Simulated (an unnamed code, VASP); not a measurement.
# TiO2: VASP beside the unnamed code, part 2 of 2

Wanted: the spread between two codes on one cell, functional and k mesh. The structure shown is the end of the unnamed-code relaxation below.

VASP 6.6.1 and the unnamed code.

So far. Step 3 (VASP: single point, PBEsol, pair 1): The run ends at a pressure of 1.77 GPa, with forces up to 0.025 eV/Å.

**6. VASP: single point, PBEsol, pair 2**

Level of this step: PBEsol, no spin polarisation; plane waves and PAW (Ti_sv, O) (VASP).

The same cell, functional, mesh and smearing now go to VASP, with its own data sets.

INCAR

```
SYSTEM = TiO2
PREC = Accurate
ENCUT = 600
EDIFF = 1E-06
NELM = 120
ISMEAR = -1
SIGMA = 0.02
LREAL = .FALSE.
ALGO = Normal
GGA = PS
NBANDS = 30
LASPH = .TRUE.
LORBIT = 11
LWAVE = .FALSE.
LCHARG = .FALSE.
ISIF = 2
GGA_COMPAT = .FALSE.
EFERMI = MIDGAP
KPAR = 2
```

POSCAR

```
TiO2
1.0
    4.5599598415      0.0000000000      0.0000000000
    0.0000000000      4.5599598415      0.0000000000
    0.0000000000      0.0000000000      2.9980003200
Ti O
2 4
Direct
    0.0000000000      0.0000000000      0.0000000000
    0.5000000000      0.5000000000      0.5000000000
    0.3047288545      0.3047288545      0.0000000000
    0.1952711455      0.8047288545      0.5000000000
    0.6952711455      0.6952711455      0.0000000000
    0.8047288545      0.1952711455      0.5000000000
```

KPOINTS

```
Automatic mesh
0
Gamma
6 6 9
0 0 0
```

The projector-augmented-wave data sets are Ti_sv and O (PBE family, release 64).

Command:

```console
$ mpirun -np 2 vasp_std
```

Numbers of over 12 decimals in the logs are rounded to 6 here.

The program printed:

```text
[banner, memory and clock lines left out]
running    2 mpi-ranks, on    1 nodes
[...]
[... a notice as in an earlier step ...]

 LDA part: xc-table for (Slater+PW92), standard interpolation
 POSCAR, INCAR and KPOINTS ok, starting setup
[...]
entering main loop
       N       E                     dE             d eps       ncg     rms          rms(c)
DAV:   1     0.703925230354E+03    0.70393E+03   -0.26925E+04  3000   0.209E+03
DAV:   2     0.500278547855E+02   -0.65390E+03   -0.62138E+03  3182   0.587E+02
DAV:   3    -0.671520803491E+02   -0.11718E+03   -0.11353E+03  4496   0.215E+02
DAV:   4    -0.725550252602E+02   -0.54029E+01   -0.53943E+01  4176   0.478E+01
[...]
DAV:  13    -0.560815182166E+02    0.20008E-03   -0.71323E-04  3686   0.254E-01    0.292E-02
DAV:  14    -0.560815173568E+02    0.85982E-06   -0.36435E-05  3730   0.533E-02    0.112E-02
DAV:  15    -0.560815179483E+02   -0.59153E-06   -0.42477E-06  3192   0.151E-02
   1 F= -.56081518E+02 E0= -.56081518E+02  d E =-.258919E-21
```

OUTCAR, selected parts (step 6):

```text
  Total        0.1420947      0.1420947     -2.6065232     -0.0000000      0.0000000      0.0000000
  in kB        3.6520335      3.6520335    -66.9913100     -0.0000000      0.0000000      0.0000000
  external PRESSURE =     -19.8957476 kB  Pullay stress =       0.0000000 kB

 POSITION                                       TOTAL-FORCE (eV/Angst)
 -----------------------------------------------------------------------------------
      0.00000      0.00000      0.00000         0.000000      0.000000      0.000000
      2.27998      2.27998      1.49900         0.000000      0.000000      0.000000
      1.38955      1.38955      0.00000        -0.008275     -0.008275     -0.000000
      0.89043      3.66953      1.49900         0.008275     -0.008275     -0.000000
      3.17041      3.17041      0.00000         0.008275      0.008275      0.000000
      3.66953      0.89043      1.49900        -0.008275      0.008275      0.000000
 -----------------------------------------------------------------------------------
    total drift:                                0.000000      0.000000     -0.000000

  FREE ENERGIE OF THE ION-ELECTRON SYSTEM (eV)
  ---------------------------------------------------
  free  energy   TOTEN  =       -56.0815179483 eV

  energy  without entropy=      -56.0815179483  energy(sigma->0) =      -56.08151795

[... 1 part as in an earlier step ...]

[... 2 further parts left out ...]
[key lines of the parts left out:]
E-fermi :   5.7123
```

The run ends at a pressure of -1.99 GPa, with forces up to 0.012 eV/Å.

**7. Comparison**

The two programs side by side:

```tsv
quantity	unnamed code	VASP	difference
pressure (GPa)	-2.43	-1.99	-0.44
gap on the k mesh (eV)	1.828	1.796	+0.032
```

The largest component of a force difference here is 10 meV/Å. A gap on the mesh is an upper bound, since the band edges may lie between its points.

**8. The unnamed code: relaxation, PBEsol**

This run makes the geometry at which the two programs are then compared. The cell compared in this pair holds 62.15 Å³, against 62.34 Å³ for the pair before.

The structure compared here is the end of the unnamed-code relaxation.

input.yaml

```yaml
crystal:
  lattice:
    - [4.57983771, 0.0, 0.0]
    - [0.0, 4.57983771, 0.0]
    - [0.0, 0.0, 2.96860816]
  atoms:
    - { symbol: Ti, position: [0.0, 0.0, 0.0] }
    - { symbol: Ti, position: [0.5, 0.5, 0.5] }
    - { symbol: O, position: [0.3044005, 0.3044005, 0.0] }
    - { symbol: O, position: [0.1955995, 0.8044005, 0.5] }
    - { symbol: O, position: [0.6955995, 0.6955995, 0.0] }
    - { symbol: O, position: [0.8044005, 0.1955995, 0.5] }
kpoints:
  mp_grid: { grid: [6, 6, 9] }
scf:
  occupations: { method: fermi_dirac, width: 0.02 }
hamiltonian:
  xc: pbesol
  pseudopotentials: { kind: paw, paw: { folder: soft_1 }, xc_functional: pbe }
basis:
  ecutwfc: 600
output:
  forces: true
  stress: true
  write_density: true
  write_potential: true
  elf: true
  volumetric_format: npy
relax:
  f_tol: 0.005
  max_steps: 70
  cell: { stress_tol: 0.02, p_target: 0, fix: [c, alpha, beta, gamma] }
```

Command:

```console
$ dft run input.yaml --threads 4 --pin off --max-ram 10240MiB --backend cpu --events-out ev --progress --plain --runs-dir out
```

The program printed:

```text
[...]
Crystal: 6 atoms, lattice volume = 62.266 Å³
Basis set: ecut = 600 eV, 2063 PW (Γ), exchange–correlation on 80×80×48 points (8 copies of the dense FFT grid, shifted against one another)
Bands: 30, of which v1, the nominal top of the filled ones, is band 24 counted from 1 (23 counted from 0)
Symmetry: 16 space group operations
[...]
k-points: 50 of 324
[...]
cell:  # Å, volume = 62.1522 Å³
    - [4.575640, 0, 0.0]
    - [0, 4.575640, 0.0]
    - [0.0, 0.0, 2.96860816]
  atoms:
    - { symbol: Ti, position: [0, 0, 0.0] }
    - { symbol: Ti, position: [0.5, 0.5, 0.5] }
    - { symbol: O, position: [0.304586, 0.304586, 0.0] }
    - { symbol: O, position: [0.195414, 0.804586, 0.5] }
    - { symbol: O, position: [0.695414, 0.695414, 0.0] }
    - { symbol: O, position: [0.804586, 0.195414, 0.5] }
[key lines of the parts left out:]
SCF converged after 8 iterations
Free energy (F): -7199.637205 eV
Fermi energy:    9.952624 eV
P = ⅓ Tr σ = -1.2537 GPa (-12.537 kbar)
```

Together with a second run for the bands (not shown), it took 12 s on 4 threads of Arm Neoverse V2, shared host.

**9. VASP: single point, PBEsol, pair 3**

The same cell, functional, mesh and smearing now go to VASP, with its own data sets.

INCAR is that of step 6.

POSCAR

```
TiO2
1.0
    4.5756401485      0.0000000000      0.0000000000
    0.0000000000      4.5756401485      0.0000000000
    0.0000000000      0.0000000000      2.9686081600
Ti O
2 4
Direct
    0.0000000000      0.0000000000      0.0000000000
    0.5000000000      0.5000000000      0.5000000000
    0.3045855730      0.3045855730      0.0000000000
    0.1954144270      0.8045855730      0.5000000000
    0.6954144270      0.6954144270      0.0000000000
    0.8045855730      0.1954144270      0.5000000000
```

KPOINTS is that of step 6.

Command:

```console
$ mpirun -np 2 vasp_std
```

The program printed:

```text
[... set-up lines as in an earlier step ...]
 entering main loop
       N       E                     dE             d eps       ncg     rms          rms(c)
DAV:   1     0.700802672280E+03    0.70080E+03   -0.26728E+04  3000   0.208E+03
DAV:   2     0.488091479511E+02   -0.65199E+03   -0.61893E+03  3186   0.583E+02
DAV:   3    -0.672814329804E+02   -0.11609E+03   -0.11264E+03  4494   0.214E+02
DAV:   4    -0.724872001925E+02   -0.52058E+01   -0.51980E+01  4190   0.469E+01
[...]
DAV:  13    -0.561009545474E+02    0.21081E-03   -0.72945E-04  3672   0.261E-01    0.289E-02
DAV:  14    -0.561009540433E+02    0.50408E-06   -0.38866E-05  3720   0.548E-02    0.104E-02
DAV:  15    -0.561009547061E+02   -0.66286E-06   -0.41927E-06  3162   0.139E-02
   1 F= -.56100955E+02 E0= -.56100955E+02  d E =-.164090E-21
```

From OUTCAR (step 9):

```text
  Total        0.1415010      0.1415010     -1.2234338     -0.0000000      0.0000000      0.0000000
  in kB        3.6476521      3.6476521    -31.5380211     -0.0000000      0.0000000      0.0000000
  external PRESSURE =      -8.0809056 kB  Pullay stress =       0.0000000 kB

 POSITION                                       TOTAL-FORCE (eV/Angst)
 -----------------------------------------------------------------------------------
      0.00000      0.00000      0.00000         0.000000      0.000000      0.000000
      2.28782      2.28782      1.48430         0.000000      0.000000      0.000000
      1.39367      1.39367      0.00000        -0.010761     -0.010761      0.000000
      0.89415      3.68149      1.48430         0.010761     -0.010761      0.000000
      3.18197      3.18197      0.00000         0.010761      0.010761     -0.000000
      3.68149      0.89415      1.48430        -0.010761      0.010761      0.000000
 -----------------------------------------------------------------------------------
    total drift:                                0.000000     -0.000000     -0.000000

  FREE ENERGIE OF THE ION-ELECTRON SYSTEM (eV)
  ---------------------------------------------------
  free  energy   TOTEN  =       -56.1009547061 eV

  energy  without entropy=      -56.1009547061  energy(sigma->0) =      -56.10095471

[... 1 part as in an earlier step ...]

[... 2 further parts left out ...]
[key lines of the parts left out:]
E-fermi :   5.7173
```

The run ends at a pressure of -0.81 GPa, with forces up to 0.015 eV/Å.

**10. Side by side**

Both answers:

```tsv
quantity	unnamed code	VASP	difference
pressure (GPa)	-1.25	-0.81	-0.45
gap on the k mesh (eV)	1.849	1.818	+0.032
```

The largest component of a force difference here is 12 meV/Å. A gap on the mesh is an upper bound, since the band edges may lie between its points.

**11. Results**

- difference in gap on the k mesh (single point, PBEsol, pair 1): 0.030 eV
- r.m.s. force difference (single point, PBEsol, pair 1): 11 meV/Å
- difference in gap on the k mesh (single point, PBEsol, pair 2): 0.032 eV
- r.m.s. force difference (single point, PBEsol, pair 2): 6.5 meV/Å
- difference in gap on the k mesh (single point, PBEsol, pair 3): 0.032 eV
- r.m.s. force difference (single point, PBEsol, pair 3): 8.1 meV/Å

In words: The r.m.s. force difference is 11 meV/Å (single point, PBEsol, pair 1), within the 12 meV/Å picked in this series as the mark of a large difference. 3 further pairs of this series are not shown here. Such differences can come from data sets, numerical settings and the points named under the comparisons, not from the functional's error against experiment.

[Lines on the potential files, build, host, timing and source positions are cut from VASP's logs without a mark.]

[Logs are printed without paths, hosts, clocks, repeated set-up lines and the standing remarks that a program may print on its own settings, such as how far it seeks lower states.]

[Hosts, paths, dates, database ids (printed as entryN), source tags and the programs' standing remarks are cut or masked in the printed files.]

[VASP runs that did not converge can be left out without a line of their own.]
